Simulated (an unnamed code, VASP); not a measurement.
# BaTiO3 in two plane-wave programs, part 2 of 2

Aim: how closely do two programs agree when they are given the same cell, functional and k mesh? The cell is taken from a series of runs on this material, whose earlier steps may have relaxed, scaled, displaced or heated it; both programs get it as it stands.

VASP 6.6.1 and the unnamed code.

So far: Starting point; the unnamed code: single point, HF with an exact-exchange share of 1.

## Step 3: VASP: single point, HF with an exact-exchange share of 1

Level of this step: HF, no spin polarisation; plane waves and PAW (Ba_sv, Ti_sv, O) (VASP).

The same cell, functional and mesh now go to VASP, with its own data sets.

Lines of VASP's logs that name or quote its potential files are left out.

The run reads the wave functions of an earlier VASP run, which isn't shown here.

The input, INCAR:

```
SYSTEM = BaTiO3
PREC = Accurate
ENCUT = 520
EDIFF = 1E-06
NELM = 100
ISMEAR = 0
SIGMA = 0.01
LREAL = .FALSE.
ALGO = Normal
LHFCALC = .TRUE.
AEXX = 1
GGA = PE
ALDAC = 0
AGGAC = 0
LASPH = .TRUE.
NBANDS = 26
PRECFOCK = Fast
LORBIT = 11
LWAVE = .FALSE.
LCHARG = .FALSE.
KPAR = 8
ISIF = 2
```

The input, POSCAR:

```
BaTiO3
1.0
    3.9904800000      0.0000000000      0.0000000000
    0.0000000000      3.9904800000      0.0000000000
    0.0000000000      0.0000000000      4.0230300000
Ba Ti O
1 1 3
Direct
    0.0000000000      0.0000000000      0.0000000000
    0.5000000000      0.5000000000      0.5220000000
    0.5000000000      0.5000000000      0.9790000000
    0.5000000000      0.0000000000      0.4880000000
    0.0000000000      0.5000000000      0.4880000000
```

The input, KPOINTS:

```
Automatic mesh
0
Gamma
4 4 4
0 0 0
```

PAW data sets: Ba_sv, Ti_sv and O (PBE family, release 64).

The run is started by

```console
mpirun -np 8 vasp_std
```

Numbers of over 12 decimals in the logs are rounded to 6 here.

The program printed:

```text
[banner, memory and clock lines left out]
running    8 mpi-ranks, on    1 nodes
 distrk:  each k-point on    1 cores,    8 groups
 distr:  one band on    1 cores,    1 groups

 POSCAR found type information on POSCAR BaTiO
 POSCAR found :  3 types and       5 ions
|                                                                             |
|           W    W    AA    RRRRR   N    N  II  N    N   GGGG   !!!           |
|           W    W   A  A   R    R  NN   N  II  NN   N  G    G  !!!           |
|           W    W  A    A  R    R  N N  N  II  N N  N  G       !!!           |
|           W WW W  AAAAAA  RRRRR   N  N N  II  N  N N  G  GGG   !            |
|           WW  WW  A    A  R   R   N   NN  II  N   NN  G    G                |
|           W    W  A    A  R    R  N    N  II  N    N   GGGG   !!!           |
|                                                                             |
|     For optimal performance we recommend to set                             |
|       NCORE = 2 up to number-of-cores-per-socket                            |
|     NCORE specifies how many cores store one orbital (NPAR=cpu/NCORE).      |
|     This setting can greatly improve the performance of VASP for DFT.       |
|     The default, NCORE=1 might be grossly inefficient on modern             |
|     multi-core architectures or massively parallel machines. Do your        |
|     Unfortunately you need to use the default for GW and RPA                |
|     calculations (for HF NCORE is supported but not extensively tested      |
|     yet).                                                                   |
|                                                                             |

 LDA part: xc-table for (Slater+PW92), standard interpolation
 found WAVECAR, reading the header
 POSCAR, INCAR and KPOINTS ok, starting setup
 FFT: planning ... GRIDC
 FFT: planning ... GRID_SOFT
 FFT: planning ... GRID
 reading WAVECAR
 the WAVECAR file was read successfully
 initial charge from wavefunction
 entering main loop
       N       E                     dE             d eps       ncg     rms          rms(c)
DAV:   1    -0.811567212495E+02   -0.81157E+02   -0.17780E+01  1110   0.498E+01    0.718E+00
DAV:   2    -0.819429180647E+02   -0.78620E+00   -0.32217E+00  1130   0.210E+01    0.556E+00
DAV:   3    -0.813262423588E+02    0.61668E+00   -0.94446E-01  1106   0.140E+01    0.272E+00
DAV:   4    -0.812435128283E+02    0.82730E-01   -0.67585E-01  1136   0.895E+00    0.165E+00
DAV:   5    -0.813144731598E+02   -0.70960E-01   -0.25640E-01  1162   0.399E+00    0.149E+00
DAV:   6    -0.813115989896E+02    0.28742E-02   -0.47583E-02  1070   0.196E+00    0.104E+00
DAV:   7    -0.812979743269E+02    0.13625E-01   -0.36021E-02  1046   0.205E+00    0.523E-01
DAV:   8    -0.813007187011E+02   -0.27444E-02   -0.27918E-02  1016   0.149E+00    0.301E-01
DAV:   9    -0.813030080449E+02   -0.22893E-02   -0.73789E-03  1116   0.576E-01    0.232E-01
DAV:  10    -0.813019427634E+02    0.10653E-02   -0.87246E-04  1162   0.294E-01    0.124E-01
DAV:  11    -0.813015755993E+02    0.36716E-03   -0.17513E-03  1004   0.354E-01    0.380E-02
DAV:  12    -0.813018430649E+02   -0.26747E-03   -0.11394E-03   990   0.220E-01    0.525E-02
DAV:  13    -0.813018784667E+02   -0.35402E-04   -0.18177E-04  1038   0.872E-02    0.471E-02
DAV:  14    -0.813018158029E+02    0.62664E-04   -0.50331E-05  1218   0.816E-02    0.227E-02
DAV:  15    -0.813018176335E+02   -0.18306E-05   -0.92484E-05  1006   0.743E-02    0.112E-02
DAV:  16    -0.813018309841E+02   -0.13351E-04   -0.38275E-05   978   0.418E-02    0.119E-02
DAV:  17    -0.813018289916E+02    0.19925E-05   -0.29851E-06   994   0.208E-02    0.807E-03
DAV:  18    -0.813018267020E+02    0.22896E-05   -0.41790E-06   984   0.220E-02    0.300E-03
DAV:  19    -0.813018275333E+02   -0.83134E-06   -0.44838E-06   996   0.151E-02
   1 F= -.81301828E+02 E0= -.81301828E+02  d E =-.212845E-29
```

Parts of OUTCAR (step 3):

```text
ion  position               nearest neighbor table
   1  0.000  0.000  0.000-   4 2.80   5 2.80   5 2.80   4 2.80   3 2.82   3 2.82   3 2.82   3 2.82
                             4 2.87   5 2.87   4 2.87   5 2.87   2 3.41   2 3.41   2 3.41   2 3.41
   2  0.500  0.500  0.522-   3 1.84   4 2.00   5 2.00   4 2.00   5 2.00   3 2.18   1 3.41   1 3.41
                             1 3.41   1 3.41   1 3.52   1 3.52   1 3.52   1 3.52
   3  0.500  0.500  0.979-   2 1.84   2 2.18   1 2.82   1 2.82   1 2.82   1 2.82
   4  0.500  0.000  0.488-   2 2.00   2 2.00   1 2.80   1 2.80   1 2.87   1 2.87
   5  0.000  0.500  0.488-   2 2.00   2 2.00   1 2.80   1 2.80   1 2.87   1 2.87

  LATTYP: Found a simple tetragonal cell.
 ALAT       =     3.9904800000
 C/A-ratio  =     1.0081569135

 Subroutine GETGRP returns: Found  8 space group operations
 (whereof  8 operations were pure point group operations)

The static configuration has the point symmetry C_4v.

 Found     18 irreducible k-points:

   k-points           NKPTS =     18   k-points in BZ     NKDIM =     64   number of bands    NBANDS=     26

   dimension x,y,z NGX =    30 NGY =   30 NGZ =   30
   dimension x,y,z NGXF=    60 NGYF=   60 NGZF=   60

   ENCUT  =  520.0 eV  38.22 Ry    6.18 a.u.   7.42  7.42  7.48*2*pi/ulx,y,z

   NELECT =      40.0000    total number of electrons

 k-points in reciprocal lattice and weights: Automatic mesh
   0.00000000  0.00000000  0.00000000       0.016
   0.25000000  0.00000000  0.00000000       0.062
   0.50000000  0.00000000  0.00000000       0.031
   0.25000000  0.25000000  0.00000000       0.062
   0.50000000  0.25000000  0.00000000       0.062
   0.50000000  0.50000000  0.00000000       0.016
   0.00000000  0.00000000  0.25000000       0.031
   0.25000000  0.00000000  0.25000000       0.125
   0.50000000  0.00000000  0.25000000       0.062
[...]
0.50000000  0.25000000  0.50000000       0.062
   0.50000000  0.50000000  0.50000000       0.016

  exchange ACFDT corr.  =         0.00000000  see jH, gK, PRB 81, 115126

 average (electrostatic) potential at core
       1 -15.5900       2 -54.7100       3 -41.5565       4 -41.2722       5 -41.2722

 E-fermi :  -0.7805

 k-point     1 :       0.0000    0.0000    0.0000
  band No.  band energies     occupation
    ...
     16      -2.5669      2.00000
     17      -2.3718      2.00000
     18      -1.2129      2.00000
     19      -1.0653      2.00000
     20      -1.0653      2.00000
     21      11.2785      0.00000
     22      11.5557      0.00000
     23      11.5557      0.00000
     24      13.4715      0.00000
     25      13.5935      0.00000
    ...

 k-point     2 :       0.2500    0.0000    0.0000
  band No.  band energies     occupation
    ...
     16      -2.8680      2.00000
     17      -2.6583      2.00000
     18      -2.2999      2.00000
     19      -1.5486      2.00000
     20      -1.5084      2.00000
     21      11.6689      0.00000
     22      12.3747      0.00000
     23      12.4414      0.00000
     24      13.5849      0.00000
     25      14.9673      0.00000
    ...

 k-point     3 :       0.5000    0.0000    0.0000
  band No.  band energies     occupation
    ...
     16      -3.1766      2.00000
     17      -2.8667      2.00000
     18      -2.6930      2.00000
     19      -2.0737      2.00000
     20      -1.9967      2.00000
     21      11.8241      0.00000
     22      13.5407      0.00000
     23      13.5709      0.00000
     24      13.5762      0.00000
     25      15.7520      0.00000
    ...

  Total        1.1153409      1.1153409      2.0272283      0.0000000      0.0000000      0.0000000
  in kB       27.8942490     27.8942490     50.7002020      0.0000000      0.0000000      0.0000000
  external PRESSURE =      35.4962333 kB  Pullay stress =       0.0000000 kB

  energy-cutoff  :      520.00
  volume of cell :       64.06
      direct lattice vectors                 reciprocal lattice vectors
     3.990480000  0.000000000  0.000000000     0.250596419  0.000000000  0.000000000
     0.000000000  3.990480000  0.000000000     0.000000000  0.250596419  0.000000000
     0.000000000  0.000000000  4.023030000     0.000000000  0.000000000  0.248568865

 POSITION                                       TOTAL-FORCE (eV/Angst)
 -----------------------------------------------------------------------------------
      0.00000      0.00000      0.00000         0.000000     -0.000000      0.172431
      1.99524      1.99524      2.10002        -0.000000     -0.000000     -0.468354
      1.99524      1.99524      3.93855         0.000000     -0.000000     -0.153547
      1.99524      0.00000      1.96324        -0.000000      0.000000      0.224735
      0.00000      1.99524      1.96324         0.000000     -0.000000      0.224735
 -----------------------------------------------------------------------------------
    total drift:                               -0.000003      0.000001      0.038527

  FREE ENERGIE OF THE ION-ELECTRON SYSTEM (eV)
  ---------------------------------------------------
  free  energy   TOTEN  =       -81.3018275333 eV

  energy  without entropy=      -81.3018275333  energy(sigma->0) =      -81.30182753

 total charge
# of ion       s       p       d       tot
------------------------------------------
    1        2.006   5.678   0.213   7.897
    2        2.225   6.324   1.216   9.765
    3        1.579   3.635   0.000   5.215
    4        1.573   3.634   0.000   5.207
    5        1.573   3.634   0.000   5.207
--------------------------------------------------
tot          8.956  22.904   1.429  33.290

[... 3 further parts left out ...]
```

The run ends at a pressure of 3.55 GPa, with forces up to 0.47 eV/Å.

## Step 4: Comparison

Known differences besides the potentials themselves: exact exchange at q = 0 is treated differently, which shows on coarse meshes; VASP keeps PBE cores, the unnamed code makes them for the functional; fixed occupations in the unnamed code, narrow Gaussian smearing in VASP; the cutoff is 420 eV in the unnamed code and 520 eV in VASP; VASP takes a coarser grid for exact exchange (PRECFOCK = Fast). Total energies have different zeros and are not compared.

The two programs side by side:

| quantity | unnamed code | VASP | difference |
| --- | --- | --- | --- |
| gap on the k mesh (eV) | 12.132 | 12.136 | -0.004 |

A gap on the mesh is an upper bound, since the band edges may lie between its points.

## Step 5: What came out

```json
{
 "difference in gap on the k mesh (single point, HF with an exact-exchange share of 1)": "-0.0038 eV"
}
```

In words: The difference in gap on the k mesh is -0.0038 eV (single point, HF with an exact-exchange share of 1), within the 0.08 eV picked in this series as the mark of a large difference. Such differences can come from data sets, numerical settings and the points named under the comparisons, not from the functional's error against experiment.

[Lines on the potential files, build, host, timing and source positions are cut from VASP's logs without a mark.]

[Logs are printed without paths, hosts, clocks, repeated set-up lines and the standing remarks that a program may print on its own settings, such as how far it seeks lower states.]

[Hosts, paths, dates, database ids (printed as entryN), source tags and the programs' standing remarks are cut or masked in the printed files.]

[VASP runs that did not converge can be left out without a line of their own.]
